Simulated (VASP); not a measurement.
# CeO2 (Fm-3m) in VASP: further runs, part 2 of 2

VASP 6.6.1.

## Step 3: Phonons, PBE+U

This run uses another cell than the first one, of 13.69 Å³/atom.

INCAR

```
SYSTEM = CeO2
PREC = Accurate ; ENCUT = 520
EDIFF = 1E-8 ; ISMEAR = 0
SIGMA = 0.01 ; LREAL = .FALSE.
LASPH = .TRUE. ; NELM = 150
ALGO = Normal ; ISIF = 2
LWAVE = .FALSE. ; LCHARG = .TRUE.
LMAXMIX = 6 ; LDAU = .TRUE.
LDAUTYPE = 2 ; LDAUL = 3 -1
LDAUU = 5 0 ; LDAUJ = 0 0
LDAUPRINT = 1 ; GGA = PE
NBANDS = 19 ; IBRION = 6
NFREE = 2 ; POTIM = 0.015
NSW = 1
```

KPOINTS

```
regular mesh
0
G
  8 8 8
  0 0 0
```

POSCAR

```
CeO2
1.0
    0.0000000000      2.7384575386      2.7384575386
    2.7384575386      0.0000000000      2.7384575386
    2.7384575386      2.7384575386      0.0000000000
Ce O
1 2
Direct
    0.0000000000      0.0000000000      0.0000000000
    0.2500000000      0.2500000000      0.2500000000
    0.7500000000      0.7500000000      0.7500000000
```

Potentials or basis: VASP PAW PBE potentials, release 64 (Ce, O).

Launch:

```bash
cat potpaw_PBE.64/Ce/POTCAR potpaw_PBE.64/O/POTCAR > POTCAR
mpirun -np 1 vasp_std > vasp.out
```

OUTCAR:

```text
SYSTEM = CeO2
   PREC = Accurate
   ENCUT = 520
   EDIFF = 1E-8
   ISMEAR = 0
   LREAL = .FALSE.
   LASPH = .TRUE.
   NELM = 150
   ISIF = 2
   GGA = PE
   IBRION = 6
   NFREE = 2
   POTIM = 0.015
   NSW = 1

 ion  position               nearest neighbor table
   1  0.000  0.000  0.000-   3 2.37   3 2.37   3 2.37   2 2.37   3 2.37   2 2.37   2 2.37   2 2.37

   2  0.250  0.250  0.250-   1 2.37   1 2.37   1 2.37   1 2.37
   3  0.750  0.750  0.750-   1 2.37   1 2.37   1 2.37   1 2.37

  LATTYP: Found a face centered cubic cell.
 ALAT       =     5.4769150772

  Lattice vectors:

 A1 = (   0.0000000000,   2.7384575386,   2.7384575386)
 A2 = (   2.7384575386,   0.0000000000,   2.7384575386)
 A3 = (   2.7384575386,   2.7384575386,   0.0000000000)

Analysis of symmetry for initial positions (statically):
=====================================================================
 Subroutine PRICEL returns:
 Original cell was already a primitive cell.

 Routine SETGRP: Setting up the symmetry group for a
 face centered cubic supercell.

 Subroutine GETGRP returns: Found 48 space group operations
 (whereof 48 operations were pure point group operations)
 out of a pool of 48 trial point group operations.

The static configuration has the point symmetry O_h .

Analysis of symmetry for dynamics (positions and initial velocities):
=====================================================================
 Subroutine PRICEL returns:
 Original cell was already a primitive cell.

 Routine SETGRP: Setting up the symmetry group for a
 face centered cubic supercell.

 Subroutine GETGRP returns: Found 48 space group operations
 (whereof 48 operations were pure point group operations)
 out of a pool of 48 trial point group operations.

The dynamic configuration has the point symmetry O_h .

 Subroutine INISYM returns: Found 48 space group operations
 (whereof 48 operations are pure point group operations),
 and found     1 'primitive' translations

----------------------------------------------------------------------------------------

                                     Primitive cell

[... 322 lines left out ...]
  o =  0.0259  v =  0.4319 -0.0000 -0.5599  0.0014 -0.0000  0.7071 -0.0000  0.0000  0.0000  0.0000  0.0000  0.0000  0.0000  0.0000      0.0000  0.0000  0.0000  0.0000  0.0000  0.0000  0.0000  0.0000  0.0000  0.0000  0.0000  0.0000  0.0000  0.0000
  o =  0.0259  v =  0.0000  0.0000  0.0000  0.0000  0.0000  0.0000  0.0000  0.4319 -0.0000 -0.5599  0.0014 -0.0000  0.7071 -0.0000      0.0000  0.0000  0.0000  0.0000  0.0000  0.0000  0.0000  0.0000  0.0000  0.0000  0.0000  0.0000  0.0000  0.0000
  o =  0.0466  v =  0.0000  0.0000  0.0000  0.0000  0.0000  0.0000  0.0000  0.5577  0.0000  0.4347  0.7071 -0.0000  0.0022  0.0000      0.0000  0.0000  0.0000  0.0000  0.0000  0.0000  0.0000  0.0000  0.0000  0.0000  0.0000  0.0000  0.0000  0.0000
  o =  0.0466  v =  0.5577  0.0000  0.4347  0.7071 -0.0000  0.0022  0.0000  0.0000  0.0000  0.0000  0.0000  0.0000  0.0000  0.0000      0.0000  0.0000  0.0000  0.0000  0.0000  0.0000  0.0000  0.0000  0.0000  0.0000  0.0000  0.0000  0.0000  0.0000
  o =  0.0470  v = -0.0000 -0.0183 -0.0000  0.0000  0.6123 -0.0000 -0.7904  0.0000  0.0000  0.0000  0.0000  0.0000  0.0000  0.0000      0.0000  0.0000  0.0000  0.0000  0.0000  0.0000  0.0000  0.0000  0.0000  0.0000  0.0000  0.0000  0.0000  0.0000
  o =  0.0470  v =  0.0000  0.0000  0.0000  0.0000  0.0000  0.0000  0.0000 -0.0000 -0.0183 -0.0000  0.0000  0.6123 -0.0000 -0.7904      0.0000  0.0000  0.0000  0.0000  0.0000  0.0000  0.0000  0.0000  0.0000  0.0000  0.0000  0.0000  0.0000  0.0000
  o =  0.0474  v =  0.0000  0.0000  0.0000  0.0000  0.0000  0.0000  0.0000 -0.5599 -0.0000 -0.4319  0.7071 -0.0000 -0.0014  0.0000      0.0000  0.0000  0.0000  0.0000  0.0000  0.0000  0.0000  0.0000  0.0000  0.0000  0.0000  0.0000  0.0000  0.0000
  o =  0.0474  v = -0.5599 -0.0000 -0.4319  0.7071 -0.0000 -0.0014  0.0000  0.0000  0.0000  0.0000  0.0000  0.0000  0.0000  0.0000      0.0000  0.0000  0.0000  0.0000  0.0000  0.0000  0.0000  0.0000  0.0000  0.0000  0.0000  0.0000  0.0000  0.0000
  o =  0.1388  v =  0.0000 -0.9998  0.0000 -0.0000 -0.0112 -0.0000  0.0145  0.0000  0.0000  0.0000  0.0000  0.0000  0.0000  0.0000      0.0000  0.0000  0.0000  0.0000  0.0000  0.0000  0.0000  0.0000  0.0000  0.0000  0.0000  0.0000  0.0000  0.0000
  o =  0.1388  v =  0.0000  0.0000  0.0000  0.0000  0.0000  0.0000  0.0000  0.0000 -0.9998  0.0000 -0.0000 -0.0112 -0.0000  0.0145      0.0000  0.0000  0.0000  0.0000  0.0000  0.0000  0.0000  0.0000  0.0000  0.0000  0.0000  0.0000  0.0000  0.0000

--------------------------------------- Ionic step        5  -------------------------------------------

 number of electron      23.9999994 magnetization

 Free energy of the ion-electron system (eV)
  ---------------------------------------------------
  ext. energy  EPLUGINS =         0.00000000
  ---------------------------------------------------
  free energy    TOTEN  =       -24.31918044 eV

  energy without entropy =      -24.31918044  energy(sigma->0) =      -24.31918044

 E-fermi :   5.3499     XC(G=0): -11.1578

 val. band max:        5.2958859639   @ k =   0.0000  -0.2500   0.2500
 cond. band min:       7.5829959445   @ k =   0.5000   0.0000   0.0000
 fundamental gap:      2.2871099807
 Fermi energy:         5.3498527558

 k-point     1 :       0.0000    0.0000    0.0000
  band No.  band energies     occupation
      1     -28.2766      2.00000
      2     -11.0642      2.00000
      3     -10.3189      2.00000
      4     -10.3163      2.00000
      5     -10.3122      2.00000
      6      -9.9957      2.00000
[... 505 lines left out ...]
      6      -7.9047      2.00000
[... 11 lines left out ...]
     18       8.2161      0.00000
     19       8.2356      0.00000

 [... further k-points ...]

------------------------ aborting loop because EDIFF is reached ----------------------------------------

  FORCE on cell =-STRESS in cart. coord.  units (eV):
  Direction    XX          YY          ZZ          XY          YZ          ZX
  --------------------------------------------------------------------------------------
  -------------------------------------------------------------------------------------
  Total        0.6401655      0.6379160      0.6379160      0.0000000      0.0411679      0.0000000
  in kB       24.9720873     24.8843339     24.8843339      0.0000000      1.6059112      0.0000000
  external PRESSURE =      24.9135850 kB  Pullay stress =       0.0000000 kB
[... 18 lines left out ...]
  FREE ENERGIE OF THE ION-ELECTRON SYSTEM (eV)
  ---------------------------------------------------
  free  energy   TOTEN  =       -24.3191804432 eV

  energy  without entropy=      -24.3191804432  energy(sigma->0) =      -24.31918044

 INTERNAL STRAIN TENSORS FROM DISPLACED ATOMS
 ============================================

 INTERNAL STRAIN TENSOR FOR ION    1 for displacements in x,y,z  (eV/Angst):
          X           Y           Z          XY          YZ          ZX
  --------------------------------------------------------------------------------
  x     0.00000     0.00000     0.00000     0.00000     0.00000     0.00000
  y     0.00000     0.00000     0.00000     0.00000     0.00000     0.00000
  z     0.00000     0.00000     0.00000     0.00000     0.00000     0.00000

 INTERNAL STRAIN TENSOR FOR ION    3 for displacements in x,y,z  (eV/Angst):
          X           Y           Z          XY          YZ          ZX
  --------------------------------------------------------------------------------
  x    -0.00000     0.00000     0.00000     0.00000     2.74145     0.00000
  y    -0.00000    -0.00000    -0.00000     0.00000     0.00000     2.74145
  z    -0.00000    -0.00000    -0.00000     2.74145     0.00000     0.00000

 Eigenvectors and eigenvalues of the dynamical matrix
 ----------------------------------------------------

   1 f  =   13.259919 THz    83.314527 2PiTHz  442.303279 cm-1    54.838593 meV
             X         Y         Z           dx          dy          dz
      0.000000  0.000000  0.000000    -0.000000   -0.000000   -0.000000
      1.369229  1.369229  1.369229    -0.706700   -0.023976    0.000000
      4.107686  4.107686  4.107686     0.706700    0.023976   -0.000000
[... 43 lines left out ...]
   9 f/i=    0.000305 THz     0.001914 2PiTHz    0.010162 cm-1     0.001260 meV
             X         Y         Z           dx          dy          dz
      0.000000  0.000000  0.000000    -0.900452   -0.054331    0.018443
      1.369229  1.369229  1.369229    -0.304255   -0.018358    0.006232
      4.107686  4.107686  4.107686    -0.304255   -0.018358    0.006232

 ELASTIC MODULI CONTR FROM IONIC RELAXATION (kBar)
 Direction    XX          YY          ZZ          XY          YZ          ZX
 --------------------------------------------------------------------------------
 XX          -0.0000      0.0000     -0.0000      0.0000      0.0000      0.0000
 YY           0.0000     -0.0000     -0.0000      0.0000     -0.0000      0.0000
 ZZ          -0.0000     -0.0000     -0.0000      0.0000     -0.0000      0.0000
 XY           0.0000      0.0000      0.0000    -50.9391     -0.0000      0.0000
 YZ           0.0000     -0.0000     -0.0000     -0.0000    -50.9391      0.0000
 ZX           0.0000      0.0000      0.0000      0.0000      0.0000    -50.9391
 --------------------------------------------------------------------------------
```

OSZICAR:

```text
N       E                     dE             d eps       ncg     rms          rms(c)
DAV:   1     0.250702207278E+03    0.25070E+03   -0.11163E+04  1126   0.164E+03
DAV:   2     0.998466618643E+01   -0.24072E+03   -0.21188E+03  1422   0.295E+02
DAV:   3    -0.296895210462E+02   -0.39674E+02   -0.35719E+02  1346   0.150E+02
[... 70 lines left out ...]
DAV:   6    -0.243191796858E+02    0.39363E-05   -0.18680E-05  5116   0.367E-02    0.163E-02
DAV:   7    -0.243191805533E+02   -0.86744E-06   -0.81634E-06  5094   0.230E-02    0.389E-03
DAV:   8    -0.243191804250E+02    0.12822E-06   -0.12130E-06  5724   0.845E-03    0.168E-03
DAV:   9    -0.243191804389E+02   -0.13877E-07   -0.20448E-07  4919   0.343E-03    0.798E-04
DAV:  10    -0.243191804432E+02   -0.42785E-08   -0.49171E-08  3855   0.186E-03
   5 F= -.24319180E+02 E0= -.24319180E+02  d E =-.497036E-17
```

stdout:

```text
POSCAR found type information on POSCAR CeO
 POSCAR found :  2 types and       3 ions
 scaLAPACK will be used
 LDA part: xc-table for (Slater+PW92), standard interpolation
 POSCAR, INCAR and KPOINTS ok, starting setup
 FFT: planning ... GRIDC
 FFT: planning ... GRID_SOFT
 FFT: planning ... GRID
 WAVECAR not read
 entering main loop
 Found     2 degrees of freedom:
 Finite differences POTIM= 0.01500 DOF=   2
 bond charge predicted
 Finite differences progress:
 bond charge predicted
 Finite differences progress:
 bond charge predicted
 Finite differences progress:
 bond charge predicted
 Finite differences progress:
```

It took 2 min on 1 thread of Intel Xeon 6975P-C (Granite Rapids), shared host; peak memory 0.26 GiB.

What came out:

```
Highest phonon frequency at Γ, LO-TO splitting left out : 442 cm⁻¹
```

Phonon frequencies in cm⁻¹ (negative: imaginary):
```tsv
q point	frequencies
(0.000, 0.000, 0.000)	0 0 0 283 283 283 442 442 442
```

Eigenvalues of the final occupation matrices:
```
    site  spin  trace                         eigenvalues
site 1 f     1   0.36  0.03 0.03 0.03 0.05 0.05 0.05 0.14
site 1 f     2   0.36  0.03 0.03 0.03 0.05 0.05 0.05 0.14
```

Caveat: the cell stands under pressure or tension, which shifts response properties; spin-orbit coupling is left out, which moves the levels of the heavy elements; the run has no spin polarisation.
